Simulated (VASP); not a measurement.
# PW (Pnma) in VASP: a series of runs

PW is run at these levels: PBEsol; tasks: single point.

Everything below comes from runs of VASP 6.6.1. Logs are shortened: lines on timing, memory, paths and dates and some standing lists are left out, and cuts for length are marked.

**1. The cell of the first run**

The structure is orthorhombic, space group Pnma (No. 62). The conventional cell has a = 5.520 Å, b = 3.126 Å, c = 6.004 Å, α = 90.00°, β = 90.00°, γ = 90.00°. Within 3.2 Å of P (site symmetry m) lie 6 W at 2.28 to 2.89 Å and 6 P at 3.07 to 3.17 Å. Within 3.0 Å of W (site symmetry m) lie 6 P at 2.28 to 2.89 Å and 4 W at 2.62 to 2.90 Å.

**2. Single point, PBEsol**

INCAR

```
PREC = Accurate ; ENCUT = 520
EDIFF = 1E-6 ; ISMEAR = -1
SIGMA = 0.1 ; LREAL = F
LASPH = T ; NELM = 100
ALGO = Normal ; ISIF = 2
LWAVE = F ; LCHARG = F
GGA = PS ; NBANDS = 48
```

KPOINTS

```
regular mesh
0
Gamma
  5 8 5
```

POSCAR

```
PW
1.0
    5.5197028118      0.0000000000      0.0000000000
    0.0000000000      3.1262546274      0.0000000000
    0.0000000000      0.0000000000      6.0043784829
P W
4 4
Direct
    0.8000000000      0.7500000000      0.6200000000
    0.2000000000      0.2500000000      0.3800000000
    0.7000000000      0.2500000000      0.1200000000
    0.3000000000      0.7500000000      0.8800000000
    0.0000000000      0.7500000000      0.1750000000
    0.0000000000      0.2500000000      0.8250000000
    0.5000000000      0.2500000000      0.6750000000
    0.5000000000      0.7500000000      0.3250000000
```

Potentials or basis: VASP PAW PBE potentials, release 64 (P, W_sv).

On the command line:

```console
$ cat potpaw_PBE.64/P/POTCAR potpaw_PBE.64/W_sv/POTCAR > POTCAR
$ mpirun -np 1 vasp_std > vasp.out
```

OUTCAR:

```text
PREC = Accurate
   ENCUT = 520
   EDIFF = 1E-6
   ISMEAR = -1
   LREAL = F
   LASPH = T
   NELM = 100
   ISIF = 2
   GGA = PS

 ion  position               nearest neighbor table
   1  0.800  0.750  0.620-   6 2.28   6 2.28   7 2.30   7 2.30   8 2.42   5 2.89
   2  0.200  0.250  0.380-   5 2.28   5 2.28   8 2.30   8 2.30   7 2.42   6 2.89
   3  0.700  0.250  0.120-   8 2.28   8 2.28   5 2.30   5 2.30   6 2.42   7 2.89
   4  0.300  0.750  0.880-   7 2.28   7 2.28   6 2.30   6 2.30   5 2.42   8 2.89
   5  0.000  0.750  0.175-   2 2.28   2 2.28   3 2.30   3 2.30   4 2.42   6 2.62   6 2.62   1 2.89
                             8 2.90   8 2.90
   6  0.000  0.250  0.825-   1 2.28   1 2.28   4 2.30   4 2.30   3 2.42   5 2.62   5 2.62   2 2.89
                             7 2.90   7 2.90
   7  0.500  0.250  0.675-   4 2.28   4 2.28   1 2.30   1 2.30   2 2.42   8 2.62   8 2.62   3 2.89
                             6 2.90   6 2.90
   8  0.500  0.750  0.325-   3 2.28   3 2.28   2 2.30   2 2.30   1 2.42   7 2.62   7 2.62   4 2.89
                             5 2.90   5 2.90

  LATTYP: Found a simple orthorhombic cell.
 ALAT       =     3.1262546274
 B/A-ratio  =     1.7655960469
 C/A-ratio  =     1.9206300185

  Lattice vectors:

 A1 = (   0.0000000000,  -3.1262546274,   0.0000000000)
 A2 = (   5.5197028118,   0.0000000000,   0.0000000000)
 A3 = (   0.0000000000,   0.0000000000,   6.0043784829)

Analysis of symmetry for initial positions (statically):
=====================================================================
 Subroutine PRICEL returns:
 Original cell was already a primitive cell.

 Routine SETGRP: Setting up the symmetry group for a
 simple orthorhombic supercell.

 Subroutine GETGRP returns: Found  8 space group operations
 (whereof  2 operations were pure point group operations)
 out of a pool of  8 trial point group operations.

The static configuration has the point symmetry S_2 .
 The point group associated with its full space group is D_2h.

Analysis of symmetry for dynamics (positions and initial velocities):
=====================================================================
 Subroutine PRICEL returns:
 Original cell was already a primitive cell.

 Routine SETGRP: Setting up the symmetry group for a
 simple orthorhombic supercell.

 Subroutine GETGRP returns: Found  8 space group operations
 (whereof  2 operations were pure point group operations)
 out of a pool of  8 trial point group operations.

The dynamic configuration has the point symmetry S_2 .
 The point group associated with its full space group is D_2h.

 Subroutine INISYM returns: Found  8 space group operations
 (whereof  2 operations are pure point group operations),
 and found     1 'primitive' translations

----------------------------------------------------------------------------------------

                                     Primitive cell

  volume of cell :     103.6115

  direct lattice vectors                    reciprocal lattice vectors
     5.519702812  0.000000000  0.000000000     0.181169174  0.000000000  0.000000000
     0.000000000  3.126254627  0.000000000     0.000000000  0.319871578  0.000000000
     0.000000000  0.000000000  6.004378483     0.000000000  0.000000000  0.166545131

  length of vectors
     5.519702812  3.126254627  6.004378483     0.181169174  0.319871578  0.166545131

  position of ions in fractional coordinates (direct lattice)
     0.800000000  0.750000000  0.620000000
     0.200000000  0.250000000  0.380000000
     0.700000000  0.250000000  0.120000000
     0.300000000  0.750000000  0.880000000
     0.000000000  0.750000000  0.175000000
     0.000000000  0.250000000  0.825000000
     0.500000000  0.250000000  0.675000000
     0.500000000  0.750000000  0.325000000

  ion indices of the primitive-cell ions
   primitive index   ion index
                 1           1
                 2           2
                 3           3
                 4           4
                 5           5
                 6           6
                 7           7
                 8           8

----------------------------------------------------------------------------------------

 KPOINTS: regular mesh

Automatic generation of k-mesh.
 Grid dimensions read from file:
 generate k-points for:    5    8    5

 Generating k-lattice:

  Cartesian coordinates                     Fractional coordinates (reciprocal lattice)
     0.036233835  0.000000000  0.000000000     0.200000000  0.000000000  0.000000000
     0.000000000  0.039983947  0.000000000     0.000000000  0.125000000  0.000000000
     0.000000000  0.000000000  0.033309026     0.000000000  0.000000000  0.200000000

  Length of vectors
     0.036233835  0.039983947  0.033309026

  Shift w.r.t. Gamma in fractional coordinates (k-lattice)
     0.000000000  0.000000000  0.000000000

 Subroutine IBZKPT returns following result:
 ===========================================

 Found     45 irreducible k-points:

 Following reciprocal coordinates:
            Coordinates               Weight
  0.000000  0.000000  0.000000      1.000000
  0.200000  0.000000  0.000000      2.000000
  0.400000  0.000000  0.000000      2.000000
  0.000000  0.125000  0.000000      2.000000
  0.200000  0.125000  0.000000      4.000000
  0.400000  0.125000  0.000000      4.000000
[... 16 lines left out ...]
  0.200000  0.250000  0.200000      8.000000
  0.400000  0.250000  0.200000      8.000000
 [... further k-points ...]
   k-points           NKPTS =     45   k-points in BZ     NKDIM =     45   number of bands    NBANDS=     48
   number of dos      NEDOS =    301   number of ions     NIONS =      8
   total plane-waves  NPLWV =  48384
   dimension x,y,z NGX =    42 NGY =   24 NGZ =   48
   dimension x,y,z NGXF=    84 NGYF=   48 NGZF=   96
   ions per type =               4   4
   NGX,Y,Z   is equivalent  to a cutoff of  12.65, 12.76, 13.29 a.u.
   NGXF,Y,Z  is equivalent  to a cutoff of  25.30, 25.53, 26.58 a.u.
 SYSTEM =  unknown system
   PREC   = accura    normal or accurate (medium, high low for compatibility)
   ISTART =      0    job   : 0-new  1-cont  2-samecut
   ICHARG =      2    charge: 1-file 2-atom 10-const
   ISPIN  =      1    spin polarized calculation?
   LNONCOLLINEAR =      F non collinear calculations
   LSORBIT =      F    spin-orbit coupling
   LASPH  =      T    aspherical Exc in radial PAW
   ENCUT  =  520.0 eV  38.22 Ry    6.18 a.u.  10.26  5.81 11.16*2*pi/ulx,y,z
   NELM   =    100;   NELMIN=  2; NELMDL= -5     # of ELM steps
   EDIFF  = 0.1E-05   stopping-criterion for ELM
   LREAL  =      F    real-space projection
   EDIFFG = 0.1E-04   stopping-criterion for IOM
   NSW    =      0    number of steps for IOM
   IBRION =     -1    ionic relax: 0-MD 1-quasi-New 2-CG
   NFREE  =      0    steps in history (QN), initial steepest desc. (CG)
   ISIF   =      2    stress and relaxation
   ISYM   =      2    0-nonsym 1-usesym 2-fastsym
   POTIM  = 0.5000    time-step for ionic-motion
   TEBEG  =    0.0;   TEEND  =   0.0 temperature during run
   PSTRESS=    0.0 pullay stress
   NELECT =      76.0000    total number of electrons
   NUPDOWN=      -1.0000    fix difference up-down
   EMIN   =  10.00;   EMAX   =-10.00  energy-range for DOS
   EFERMI =   0.00;   METHOD = LEGACY
   ISMEAR =    -1;   SIGMA  =   0.10  broadening in eV -4-tet -1-fermi 0-gaus
   EFERMI_NEDOS =   21; number of points for ismear=-14 and -15
   IALGO  =     38    algorithm
   IMIX   =      4    mixing-type and parameters
     AMIX     =   0.40;   BMIX     =  1.00
     AMIX_MAG =   1.60;   BMIX_MAG =  1.00
  volume/ion in A,a.u.               =      12.95        87.40
  Fermi-wavevector in a.u.,A,eV,Ry     =   1.476420  2.790030 29.658208  2.179817
  Thomas-Fermi vector in A             =   2.590949
   LORBIT       =      0    0 simple, 1 ext, 2 COOP (PROOUT), +10 PAW based schemes
   GGA     = PS    functional components
   LHFCALC =     F    Hartree Fock is set to
   AEXX    =    0.0000 exact exchange contribution
   IVDW    =     0    specifies the selected vdW correction
   LEPSILON=     F    determine dielectric tensor
   LRPA    =     F    only Hartree local field effects (RPA)
 non-spin polarized calculation
  energy-cutoff  :      520.00
  volume of cell :      103.61
 maximum number of plane-waves:      2812
 NGX is ok and might be reduce to    42
   NGX = 21   NGY = 11   NGZ = 23

 number of electron      76.0000010 magnetization

 Free energy of the ion-electron system (eV)
  ---------------------------------------------------
  ext. energy  EPLUGINS =         0.00000000
  ---------------------------------------------------
  free energy    TOTEN  =       -76.99393058 eV

  energy without entropy =      -76.87549075  energy(sigma->0) =      -76.93471067

 E-fermi :  12.9175     XC(G=0): -13.3581

 val. band max:       12.9172098787   @ k =   0.2000   0.0000   0.2000
 cond. band min:      12.9291091543   @ k =   0.0000   0.2500   0.2000
 fundamental gap:      0.0118992756
 Fermi energy:        12.9174534875

 k-point     1 :       0.0000    0.0000    0.0000
  band No.  band energies     occupation
      1     -61.1346      2.00000
      2     -61.1024      2.00000
      3     -61.0265      2.00000
      4     -60.9944      2.00000
      5     -26.0049      2.00000
      6     -25.9914      2.00000
[... 40 lines left out ...]
     47      16.4188      0.00000
     48      17.0410      0.00000

 k-point     2 :       0.2000    0.0000    0.0000
  band No.  band energies     occupation
      1     -61.1315      2.00000
      2     -61.1055      2.00000
      3     -61.0234      2.00000
      4     -60.9975      2.00000
      5     -26.0134      2.00000
      6     -25.9190      2.00000
[... 40 lines left out ...]
     47      16.4938      0.00000
     48      16.7357      0.00000

 k-point     3 :       0.4000    0.0000    0.0000
  band No.  band energies     occupation
      1     -61.1235      2.00000
      2     -61.1136      2.00000
      3     -61.0154      2.00000
      4     -61.0055      2.00000
      5     -25.9847      2.00000
      6     -25.9425      2.00000
[... 1060 lines left out ...]
     47      17.2130      0.00000
     48      17.4617      0.00000

 k-point    24 :       0.4000    0.2500    0.2000
  band No.  band energies     occupation
      1     -61.1005      2.00000
      2     -61.0926      2.00000
      3     -61.0239      2.00000
      4     -61.0160      2.00000
      5     -25.9652      2.00000
      6     -25.9469      2.00000
[... 40 lines left out ...]
     47      17.1888      0.00000
     48      17.6975      0.00000

 [... further k-points ...]
[... 5 lines left out ...]
  --------------------------------------------------------------------------------------
  -------------------------------------------------------------------------------------
  Total       34.5912651     42.2245331     31.7056150     -0.0000000      0.0000000      0.0000000
  in kB      534.8954769    652.9310707    490.2737733     -0.0000000      0.0000000      0.0000000
  external PRESSURE =     559.3667736 kB  Pullay stress =       0.0000000 kB

 VOLUME and BASIS-vectors are now :
 -----------------------------------------------------------------------------
  energy-cutoff  :      520.00
  volume of cell :      103.61
      direct lattice vectors                 reciprocal lattice vectors
     5.519702812  0.000000000  0.000000000     0.181169174  0.000000000  0.000000000
     0.000000000  3.126254627  0.000000000     0.000000000  0.319871578  0.000000000
     0.000000000  0.000000000  6.004378483     0.000000000  0.000000000  0.166545131

 POSITION                                       TOTAL-FORCE (eV/Angst)
 -----------------------------------------------------------------------------------
      4.41576      2.34469      3.72271         0.567558      0.000000     -4.021334
      1.10394      0.78156      2.28166        -0.567558     -0.000000      4.021334
      3.86379      0.78156      0.72053        -0.567558     -0.000000     -4.021334
      1.65591      2.34469      5.28385         0.567558     -0.000000      4.021334
      0.00000      2.34469      1.05077        -0.301215     -0.000000      1.399291
      0.00000      0.78156      4.95361         0.301215      0.000000     -1.399291
      2.75985      0.78156      4.05296         0.301215     -0.000000      1.399291
      2.75985      2.34469      1.95142        -0.301215     -0.000000     -1.399291
 -----------------------------------------------------------------------------------
    total drift:                                0.000000      0.000000     -0.000000

  FREE ENERGIE OF THE ION-ELECTRON SYSTEM (eV)
  ---------------------------------------------------
  free  energy   TOTEN  =       -76.9939305820 eV

  energy  without entropy=      -76.8754907512  energy(sigma->0) =      -76.93471067
```

It took 2.2 min on 1 thread of Intel Xeon Platinum 8488C (Sapphire Rapids), shared host; peak memory 0.3 GiB.

Results:

```
Free energy            : -76.9939 eV
Pressure               : 55.9 GPa
Largest force          : 4.061 eV/Å
Band gap on the k mesh : zero (bands 38 and 39 overlap by 1.47 eV)
```

Forces on the atoms (eV/Å):
```
P    0.568  0.000 -4.021
P   -0.568  0.000  4.021
P   -0.568  0.000 -4.021
P    0.568  0.000  4.021
W   -0.301  0.000  1.399
W    0.301  0.000 -1.399
W    0.301  0.000  1.399
W   -0.301  0.000 -1.399
```

Caveat: the stress differs along the axes, from 49 to 65 GPa; the PAW data sets were made with another functional, which shifts forces and pressure a little; spin-orbit coupling is left out, which moves the levels of the heavy elements.

**3. Single point, PBEsol**

This run uses another cell than the first one, of 13.31 Å³/atom.

INCAR

```
SYSTEM = PW
PREC = Accurate
ENCUT = 520
EDIFF = 1E-7
ISMEAR = -1
SIGMA = 0.1
LREAL = .FALSE.
LASPH = .TRUE.
NELM = 80
ALGO = Normal
ISIF = 2
LWAVE = .FALSE.
LCHARG = .TRUE.
GGA = PS
LELF = .TRUE.
LVHAR = .TRUE.
NBANDS = 48
```

KPOINTS

```
regular mesh
0
G
  5 8 5
  0 0 0
```

POSCAR: that of step 2 with these lines changed.

```diff
@@ -2,5 +2,5 @@
 1.0
-    5.5197028118      0.0000000000      0.0000000000
-    0.0000000000      3.1262546274      0.0000000000
-    0.0000000000      0.0000000000      6.0043784829
+    5.5703451159      0.0000000000      0.0000000000
+    0.0000000000      3.1549374646      0.0000000000
+    0.0000000000      0.0000000000      6.0594676012
 P W
```

Potentials or basis: VASP PAW PBE potentials, release 64 (P, W_sv).

On the command line:

```console
$ cat potpaw_PBE.64/P/POTCAR potpaw_PBE.64/W_sv/POTCAR > POTCAR
$ mpirun -np 1 vasp_std > vasp.out
```

Run time: 2 min. Hardware: 1 thread of Intel Xeon Platinum 8488C (Sapphire Rapids), shared host; peak memory 0.31 GiB.

Results (log left out):

```yaml
Free_energy: -77.8913 eV
Pressure: 44.1 GPa
Largest_force: 3.726 eV/Å
Band_gap_on_the_k_mesh: zero (bands 38 and 39 overlap by 1.45 eV)
```

Forces on the atoms (eV/Å):
```
P    0.346  0.000 -3.710
P   -0.346  0.000  3.710
P   -0.346  0.000 -3.710
P    0.346  0.000  3.710
W   -0.269  0.000  1.172
W    0.269  0.000 -1.172
W    0.269  0.000  1.172
W   -0.269  0.000 -1.172
```

Stress tensor (GPa, compression positive):
```
41.41  0.00  0.00
 0.00 52.22  0.00
 0.00  0.00 38.53
```

Levels at points of the mesh, in eV from the Fermi level:
```tsv
k point	band 36	band 37	band 38	band 39	band 40	band 41
(0.00, 0.00, 0.00)	-1.55	-0.90	-0.81	-0.62	-0.44	1.04
(0.00, 0.50, 0.00)	-2.16	-0.55	-0.55	-0.51	-0.51	1.75
```

Caveat: the stress differs along the axes, from 39 to 52 GPa; the PAW data sets were made with another functional, which shifts forces and pressure a little; spin-orbit coupling is left out, which moves the levels of the heavy elements.

(Continued in part 2 of 2.)
